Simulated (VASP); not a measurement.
**Driving VASP from ASE on GaCuSe2**

Do ASE scripts that read GaCuSe2 from different structure formats give one answer, and do several routes find one equilibrium volume? All runs use PBEsol. Left out of this account: 1 further run (self-consistent run: a reference on another mesh). The start is a cell from a database of measured crystal structures.

Main program and level: VASP 6.6.1; PBEsol, no spin polarisation; plane waves and PAW (Ga_d, Cu, Se).

Most raw output is cut from this account.

## Step 1: The structure

The structure is tetragonal, space group I-42d (No. 122). The conventional cell has a = 5.619 Å, b = 5.619 Å, c = 11.026 Å, α = 90.00°, β = 90.00°, γ = 90.00°. Nearest to Ga lie 4 Se at 2.42 Å. Cu has 4 Se at 2.42 Å nearest. Nearest to Se lie 2 Ga at 2.42 Å and 2 Cu at 2.42 Å. Farther neighbours and most contacts between anions are not listed.

Coordinates:

```xyz
8
Lattice="-2.8096 2.8096 5.5130 2.8096 -2.8096 5.5130 2.8096 2.8096 -5.5130" Properties=species:S:1:pos:R:3 pbc="T T T"
Ga    0.0000    0.0000    5.5130
Ga    2.8096    0.0000    2.7565
Cu    0.0000    0.0000    0.0000
Cu    0.0000    2.8096    2.7565
Se    1.4083    1.4048    1.3783
Se    1.4048    4.2108   -1.3783
Se    1.4013    1.4048    6.8913
Se    1.4048   -1.4013    4.1348
```

## Step 2: A single point (PBEsol, through ASE)

A single point through ASE, with the structure read from a POSCAR.

Contents of run.py:

```python
import numpy as np
from ase.calculators.vasp import Vasp
from ase.io import read
from ase.dft.bandgap import bandgap

atoms = read('structure.vasp')

calc = Vasp(
    xc='pbesol',
    pp='PBE',
    prec='Accurate',
    encut=400,
    ediff=1e-06,
    nelm=100,
    ismear=-1,
    sigma=0.05,
    lreal=False,
    algo='Normal',
    nbands=44,
    lasph=True,
    lorbit=11,
    lwave=False,
    lcharg=False,
    kpar=8,
    isif=2,
    pp_version='64',
    setups={'Ga': '_d', 'Cu': '', 'Se': ''},
    kpts=(8, 8, 8),
    gamma=True,
    txt='vasp.out',
)
atoms.calc = calc

print("energy (eV):", round(atoms.get_potential_energy(), 6))
print("Fermi level (eV):", round(calc.get_fermi_level(), 4))
print("forces (eV/A):")
print(np.round(atoms.get_forces(), 4))
print("stress (GPa, Voigt, tension positive):", np.round(atoms.get_stress() * 160.21766, 3))
gap, p1, p2 = bandgap(calc, direct=False)
print("gap on the mesh (eV):", round(gap, 4))
```

Contents of structure.vasp:

```
GaCuSe2
1.0
   -2.8095500000      2.8095500000      5.5130000000
    2.8095500000     -2.8095500000      5.5130000000
    2.8095500000      2.8095500000     -5.5130000000
Ga Cu Se
2 2 4
Direct
    0.5000000000      0.5000000000      0.0000000000
    0.2500000000      0.7500000000      0.5000000000
    0.0000000000      0.0000000000      0.0000000000
    0.7500000000      0.2500000000      0.5000000000
    0.3750000000      0.3756200000      0.5006200000
    0.6243800000      0.1250000000      0.9993800000
    0.8750000000      0.8743800000      0.4993800000
    0.1256200000      0.6250000000      0.0006200000
```

PAW data sets: Ga_d, Cu and Se (PBE family, release 64).

The run is started by

```bash
$ export ASE_VASP_COMMAND="mpirun -np 8 vasp_std"
$ python run.py
```

It took 84 s on 8 MPI ranks of Intel Xeon Platinum 8488C (Sapphire Rapids), shared host; peak memory 4 GiB.

This run has no spin polarisation, although Cu can carry a moment. The gap is read on the k-mesh alone, so it is an upper bound where the band edges lie off the mesh. The PAW data sets were made with PBE, which is usual practice but a small mismatch for other functionals.

Numbers from this step:

```yaml
scf_cycles: 16
electrons: 72
bands: 44
irreducible_k_points: 59
symmetry_operations: 8
free_energy_toten: -34.36 eV
energy_at_zero_smearing: -34.36 eV
fermi_energy: 4.015 eV
pressure: -0.7397 GPa
metallic: no
valence_top_at_k: 0, 0, 0
conduction_bottom_at_k: 0, 0, 0
least_direct_gap_at_k: 0, 0, 0
gap_on_the_k_mesh: 0.1812 eV
least_direct_gap_on_the_k_mesh: 0.1812 eV
```

Force by atom:

```tsv
atom	x (eV/Å)	y (eV/Å)	z (eV/Å)	size
Ga1	0.000	0.000	0.000	0.000
Ga2	0.000	0.000	0.000	0.000
Cu3	0.000	0.000	0.000	0.000
Cu4	0.000	0.000	0.000	0.000
Se5	-0.413	0.000	0.000	0.413
Se6	0.000	0.413	0.000	0.413
Se7	0.413	0.000	0.000	0.413
Se8	0.000	-0.413	0.000	0.413
```

The pressure is -0.74 GPa and the largest force 0.413 eV/Å, so the cell is not at a minimum at these settings.

## Step 3: Total energy, forces and stress (PBEsol, through ASE)

System of this step: GaCuSe2. The structure is tetragonal, space group I-42d (No. 122). The conventional cell has a = 5.619 Å, b = 5.619 Å, c = 11.026 Å, α = 90.00°, β = 90.00°, γ = 90.00°. Nearest to Ga lie 4 Se at 2.42 Å. Nearest to Cu lie 4 Se at 2.42 Å. Nearest to Se lie 2 Ga at 2.42 Å and 2 Cu at 2.42 Å. Farther neighbours and most contacts between anions are not listed.

The single point through ASE, with the structure read from a CIF with its space group. The file expands to the conventional cell of 16 atoms, on a 5×5×3 mesh.

run.py, as its differences from that of step 2:

```diff
@@ -5,3 +5,3 @@
 
-atoms = read('structure.vasp')
+atoms = read('GaCuSe2.cif')
 
@@ -18,3 +18,3 @@
     algo='Normal',
-    nbands=44,
+    nbands=89,
     lasph=True,
@@ -27,3 +27,3 @@
     setups={'Ga': '_d', 'Cu': '', 'Se': ''},
-    kpts=(8, 8, 8),
+    kpts=(5, 5, 3),
     gamma=True,
```

Contents of GaCuSe2.cif:

```cif
data_GaCuSe2
_cell_length_a 5.61910000
_cell_length_b 5.61910000
_cell_length_c 11.02600000
_cell_angle_alpha 90.00000000
_cell_angle_beta 90.00000000
_cell_angle_gamma 90.00000000
_space_group_name_H-M_alt 'I-42d'
_space_group_name_Hall 'I -4 2bw'
_space_group_IT_number 122
loop_
_space_group_symop_operation_xyz
'x,y,z'
'y,-x,-z'
'-x,-y,z'
'-y,x,-z'
'x,-y+1/2,-z+1/4'
'y,x+1/2,z+1/4'
'-x,y+1/2,-z+1/4'
'-y,-x+1/2,z+1/4'
'x+1/2,y+1/2,z+1/2'
'y+1/2,-x+1/2,-z+1/2'
'-x+1/2,-y+1/2,z+1/2'
'-y+1/2,x+1/2,-z+1/2'
'x+1/2,-y,-z+3/4'
'y+1/2,x,z+3/4'
'-x+1/2,y,-z+3/4'
'-y+1/2,-x,z+3/4'
loop_
_atom_site_label
_atom_site_type_symbol
_atom_site_symmetry_multiplicity
_atom_site_Wyckoff_symbol
_atom_site_fract_x
_atom_site_fract_y
_atom_site_fract_z
_atom_site_occupancy
Ga1 Ga 4 b 0.5000000000 0.5000000000 0.0000000000 1
Cu1 Cu 4 a 0.0000000000 0.0000000000 0.0000000000 1
Se1 Se 8 d 0.2506200000 0.2500000000 0.1250000000 1
```

The job ended after 88 s (8 MPI ranks; peak memory 3.6 GiB; 11 min of CPU time).

Numbers from this step:

- SCF cycles: 17
- electrons: 144
- bands: 89
- irreducible k-points: 12
- free energy (TOTEN): -68.7206 eV
- energy at zero smearing: -68.7197 eV
- Fermi energy: 3.993 eV
- pressure: -0.7345 GPa

Force by atom:

```tsv
atom	x (eV/Å)	y (eV/Å)	z (eV/Å)	size
Ga1	0.000	0.000	0.000	0.000
Ga2	0.000	0.000	0.000	0.000
Ga3	0.000	0.000	0.000	0.000
Ga4	0.000	0.000	0.000	0.000
Cu5	0.000	0.000	0.000	0.000
Cu6	0.000	0.000	0.000	0.000
Cu7	0.000	0.000	0.000	0.000
Cu8	0.000	0.000	0.000	0.000
Se9	-0.413	0.000	0.000	0.413
Se10	0.000	0.413	0.000	0.413
Se11	0.413	0.000	0.000	0.413
Se12	0.000	-0.413	0.000	0.413
Se13	0.000	-0.413	0.000	0.413
Se14	0.000	0.413	0.000	0.413
Se15	-0.413	0.000	0.000	0.413
Se16	0.413	0.000	0.000	0.413
```

The energy lies +0.19 meV an atom from the first script, since this cell and mesh sample the zone at other points.

## Step 4: Relaxing cell and atoms (PBEsol, through ASE)

System of this step: GaCuSe2. It takes space group I-42d (No. 122, tetragonal). The conventional cell has a = 5.619 Å, b = 5.619 Å, c = 11.026 Å, α = 90.00°, β = 90.00°, γ = 90.00°. Ga has 4 Se at 2.42 Å nearest. Cu has 4 Se at 2.42 Å nearest. Nearest to Se lie 2 Ga at 2.42 Å and 2 Cu at 2.42 Å. Farther neighbours and most contacts between anions are not listed.

The start need not lie at this functional's minimum. ISIF = 3 frees volume, shape and positions, and EDIFFG sets the threshold on forces and stress at which the search stops.

run.py, as its differences from that of step 3:

```diff
@@ -3,3 +3,2 @@
 from ase.io import read
-from ase.dft.bandgap import bandgap
 
@@ -18,3 +17,3 @@
     algo='Normal',
-    nbands=89,
+    nbands=44,
     lasph=True,
@@ -24,6 +23,9 @@
     kpar=8,
-    isif=2,
+    ibrion=2,
+    nsw=60,
+    isif=3,
+    ediffg=-0.01,
     pp_version='64',
     setups={'Ga': '_d', 'Cu': '', 'Se': ''},
-    kpts=(5, 5, 3),
+    kpts=(8, 8, 8),
     gamma=True,
@@ -38,3 +40,5 @@
 print("stress (GPa, Voigt, tension positive):", np.round(atoms.get_stress() * 160.21766, 3))
-gap, p1, p2 = bandgap(calc, direct=False)
-print("gap on the mesh (eV):", round(gap, 4))
+print("cell (A, degrees):", np.round(atoms.cell.cellpar(), 4))
+print("volume (A^3):", round(atoms.get_volume(), 4))
+print("positions:")
+print(np.round(atoms.get_scaled_positions(), 5))
```

Contents of GaCuSe2.cif:

```cif
data_GaCuSe2
_cell_length_a 6.79560972
_cell_length_b 6.79560972
_cell_length_c 6.79560972
_cell_angle_alpha 131.15826941
_cell_angle_beta 131.15826941
_cell_angle_gamma 71.56174254
_space_group_name_H-M_alt 'P1'
_space_group_name_Hall 'P 1'
_space_group_IT_number 1
loop_
_space_group_symop_operation_xyz
'x,y,z'
loop_
_atom_site_label
_atom_site_type_symbol
_atom_site_symmetry_multiplicity
_atom_site_Wyckoff_symbol
_atom_site_fract_x
_atom_site_fract_y
_atom_site_fract_z
_atom_site_occupancy
Ga1 Ga 1 a 0.5000000000 0.5000000000 0.0000000000 1
Ga2 Ga 1 a 0.2500000000 0.7500000000 0.5000000000 1
Cu1 Cu 1 a 0.0000000000 0.0000000000 0.0000000000 1
Cu2 Cu 1 a 0.7500000000 0.2500000000 0.5000000000 1
Se1 Se 1 a 0.3750000000 0.3756200000 0.5006200000 1
Se2 Se 1 a 0.6243800000 0.1250000000 0.9993800000 1
Se3 Se 1 a 0.8750000000 0.8743800000 0.4993800000 1
Se4 Se 1 a 0.1256200000 0.6250000000 0.0006200000 1
```

Run time: 6.3 min. Hardware: 8 MPI ranks; peak memory 4.3 GiB.

The run keeps the 8 symmetry operations of its start, so it cannot find a distortion of lower symmetry.

The steps of the relaxation:

```tsv
step	energy less that of the first step (eV)	largest force (eV/Å)	pressure (GPa)	volume (Å³)
1	0.0000	0.4134	-0.74	174.07
2	-0.0316	0.2507	0.22	171.55
3	-0.0369	0.1669	0.66	170.34
4	-0.0371	0.1441	0.76	170.03
5	-0.0455	0.0168	-0.11	171.83
6	-0.0455	0.0035	0.02	171.67
7	-0.0455	0.0062	-0.03	171.71
8	-0.0459	0.0073	0.00	171.68
9	-0.0462	0.0078	0.01	171.64
```

```tsv
conventional cell, symmetrised	before	after	change
a (Å)	5.619	5.575	-0.8 %
b (Å)	5.619	5.575	-0.8 %
c (Å)	11.026	11.044	+0.2 %
volume (Å³/atom)	21.76	21.45	-1.4 %
```

The atoms that moved most (Å, as changes of fractional coordinates times the final cell):

```tsv
atom	dx	dy	dz	length
Se7	-0.020	0.027	0.033	0.047
Se5	0.020	-0.027	-0.033	0.047
Se8	-0.020	0.027	-0.033	0.047
Se6	0.020	-0.027	0.033	0.047
```

The relaxed structure:

```xyz
8
Lattice="6.7847 0.0304 0.0000 2.1747 6.4268 0.0000 -4.4797 -3.2286 3.9423" Properties=species:S:1:pos:R:3 pbc="T T T"
Ga    4.4797    3.2286    0.0000
Ga    1.0874    3.2134    1.9711
Cu    0.0000    0.0000    0.0000
Cu    3.3924    0.0152    1.9711
Se    1.1381    0.7820    1.9401
Se    0.0507   -2.4314    3.9733
Se    5.5815    4.0609    2.0022
Se    2.1892    4.0457   -0.0310
```

Numbers from this step:

- electrons: 72
- bands: 44
- irreducible k-points: 59
- free energy (TOTEN): -34.41 eV
- energy at zero smearing: -34.41 eV
- Fermi energy: 4.178 eV
- pressure: 0.01448 GPa
- SCF cycles over all ionic steps: 73
- gap on the k-mesh: 0.1471 eV
- least direct gap on the k-mesh: 0.1471 eV

It ends with a largest force of 0.008 eV/Å and a pressure of 0.01 GPa.

## Step 5: Equation of state by an ASE loop (PBEsol)

An ASE loop scales the volume and fits the energies, which gives the bulk modulus from energies alone.

Contents of run.py:

```python
import numpy as np
from ase.calculators.vasp import Vasp
from ase.io import read
from ase.eos import EquationOfState
from ase.units import GPa

atoms = read('GaCuSe2.cif')

calc = Vasp(
    xc='pbesol',
    pp='PBE',
    prec='Accurate',
    encut=400,
    ediff=1e-06,
    nelm=100,
    ismear=-1,
    sigma=0.05,
    lreal=False,
    algo='Normal',
    nbands=44,
    lasph=True,
    lorbit=11,
    lwave=False,
    lcharg=False,
    kpar=8,
    isif=2,
    pp_version='64',
    setups={'Ga': '_d', 'Cu': '', 'Se': ''},
    kpts=(8, 8, 8),
    gamma=True,
    txt='vasp.out',
)
atoms.calc = calc

cell, volumes, energies = atoms.get_cell(), [], []
for x in [0.94, 0.96, 0.98, 1.0, 1.02, 1.04, 1.06]:
    atoms.set_cell(cell * x ** (1 / 3), scale_atoms=True)
    volumes.append(atoms.get_volume())
    energies.append(atoms.get_potential_energy())
    print(f"{x:.2f}  V = {volumes[-1]:.4f} A^3  E = {energies[-1]:.6f} eV")
v0, e0, b0 = EquationOfState(volumes, energies, eos="birchmurnaghan").fit()
print(f"V0 = {v0:.4f} A^3  E0 = {e0:.6f} eV  B0 = {b0 / GPa:.2f} GPa")
```

GaCuSe2.cif is that of step 4.

It took 9.8 min on 8 MPI ranks; peak memory 4.1 GiB.

This step gave:

```
bulk modulus                  : 70.12 GPa
equilibrium volume of the fit : 21.60 Å³/atom
```

The fitted volume lies +0.70 % from the relaxed one.

## Step 6: Relaxation driven by ASE (PBEsol)

Here ASE drives the relaxation and calls VASP for forces and stress at each step.

Contents of run.py:

```python
import numpy as np
from ase.calculators.vasp import Vasp
from ase import Atoms
from ase.optimize import BFGS
from ase.filters import FrechetCellFilter

atoms = Atoms(['Ga', 'Ga', 'Cu', 'Cu', 'Se', 'Se', 'Se', 'Se'],
              cell=[[-2.80955, 2.80955, 5.513], [2.80955, -2.80955, 5.513], [2.80955, 2.80955, -5.513]],
              scaled_positions=[[0.5, 0.5, 0.0], [0.25, 0.75, 0.5], [0.0, 0.0, 0.0], [0.75, 0.25, 0.5], [0.375, 0.37562, 0.50062], [0.62438, 0.125, 0.99938], [0.875, 0.87438, 0.49938], [0.12562, 0.625, 0.00062]],
              pbc=True)

calc = Vasp(
    xc='pbesol',
    pp='PBE',
    prec='Accurate',
    encut=400,
    ediff=1e-06,
    nelm=100,
    ismear=-1,
    sigma=0.05,
    lreal=False,
    algo='Normal',
    nbands=44,
    lasph=True,
    lorbit=11,
    lwave=False,
    lcharg=False,
    kpar=8,
    isif=2,
    pp_version='64',
    setups={'Ga': '_d', 'Cu': '', 'Se': ''},
    kpts=(8, 8, 8),
    gamma=True,
    txt='vasp.out',
)
atoms.calc = calc

BFGS(FrechetCellFilter(atoms)).run(fmax=0.02, steps=30)
print("cell (A, degrees):", np.round(atoms.cell.cellpar(), 4))
print("volume (A^3):", round(atoms.get_volume(), 4))
print("energy (eV):", round(atoms.get_potential_energy(), 6))
print("Fermi level (eV):", round(calc.get_fermi_level(), 4))
print("forces (eV/A):")
print(np.round(atoms.get_forces(), 4))
print("stress (GPa, Voigt, tension positive):", np.round(atoms.get_stress() * 160.21766, 3))
```

Run time: 16 min. Hardware: 8 MPI ranks; peak memory 4 GiB; 2 h of CPU time.

This step gave:

```yaml
optimizer_steps: 11
volume_after_bfgs: 21.45 Å³/atom
```

## Step 7: Total energy, forces and stress (PBEsol, through ASE), changed input

A single point gives energy, forces and stress at these settings. Some settings are moved from the usual, to see what they do.

run.py, as its differences from that of step 6:

```diff
@@ -3,4 +3,3 @@
 from ase import Atoms
-from ase.optimize import BFGS
-from ase.filters import FrechetCellFilter
+from ase.dft.bandgap import bandgap
 
@@ -15,4 +14,4 @@
     prec='Accurate',
-    encut=400,
-    ediff=1e-06,
+    encut=700,
+    ediff=1e-08,
     nelm=100,
@@ -21,3 +20,3 @@
     lreal=False,
-    algo='Normal',
+    algo='VeryFast',
     nbands=44,
@@ -37,5 +36,2 @@
 
-BFGS(FrechetCellFilter(atoms)).run(fmax=0.02, steps=30)
-print("cell (A, degrees):", np.round(atoms.cell.cellpar(), 4))
-print("volume (A^3):", round(atoms.get_volume(), 4))
 print("energy (eV):", round(atoms.get_potential_energy(), 6))
@@ -45 +41,3 @@
 print("stress (GPa, Voigt, tension positive):", np.round(atoms.get_stress() * 160.21766, 3))
+gap, p1, p2 = bandgap(calc, direct=False)
+print("gap on the mesh (eV):", round(gap, 4))
```

It took 7.6 min on 8 MPI ranks; peak memory 7.6 GiB.

ALGO acts on the way to self-consistency or on speed; a fully converged result doesn't depend on them, though slow mixing can meet EDIFF with the stress still off.

Numbers from this step:

```yaml
scf_cycles: 34
free_energy_toten: -34.37 eV
energy_at_zero_smearing: -34.37 eV
fermi_energy: 4.015 eV
pressure: -0.4982 GPa
gap_on_the_k_mesh: 0.1830 eV
least_direct_gap_on_the_k_mesh: 0.1830 eV
```

Force by atom:

(Unchanged from step 2.)

Against the sound run “A single point (PBEsol, through ASE)”, the energy at zero smearing moves by -0.6 meV an atom, the pressure by +0.24 GPa and the gap by +0.00 eV.

## Step 8: Side by side

```
                                                run  atoms   mesh  energy (eV/atom)  pressure (GPa)
                  ASE, structure read from a POSCAR      8  8×8×8          -4.29518          -0.740
ASE, structure read from a CIF with its space group     16  5×5×3          -4.29498          -0.735
```

## Step 9: Results

```json
{
 "energy, ASE, structure read from a POSCAR": "-4.29518 eV/atom",
 "energy, ASE, structure read from a CIF with its space group": "-4.29498 eV/atom",
 "volume from VASP's own relaxation": "21.45 Å³/atom",
 "volume from the fit of the ASE volume loop": "21.60 Å³/atom",
 "volume from BFGS in ASE": "21.45 Å³/atom"
}
```

**Reading.** With the structure read from a CIF with its space group, ASE's run differs from the first script by +0.2 meV an atom, on the larger cell and its own mesh. The routes to the equilibrium volume agree within 0.74 %. VASP's relaxation keeps the plane waves of its start, while ASE starts VASP afresh at each cell, and a loop at fixed shape can't relax anything but the volume. Magnetism was not tested.

[Lines on the potential files, build, host, timing and source positions are cut from VASP's logs without a mark.]

[Logs are printed without paths, hosts, clocks, repeated set-up lines and the standing remarks that a program may print on its own settings, such as how far it seeks lower states.]

[Hosts, paths, dates, database ids (printed as entryN), source tags and the programs' standing remarks are cut or masked in the printed files.]

[A measured line is paired with the nearest computed mode of its activity, which favours agreement.]

[In band tables of VASP the shares of atoms and orbitals are scaled to a sum of 1 inside the atoms' spheres.]
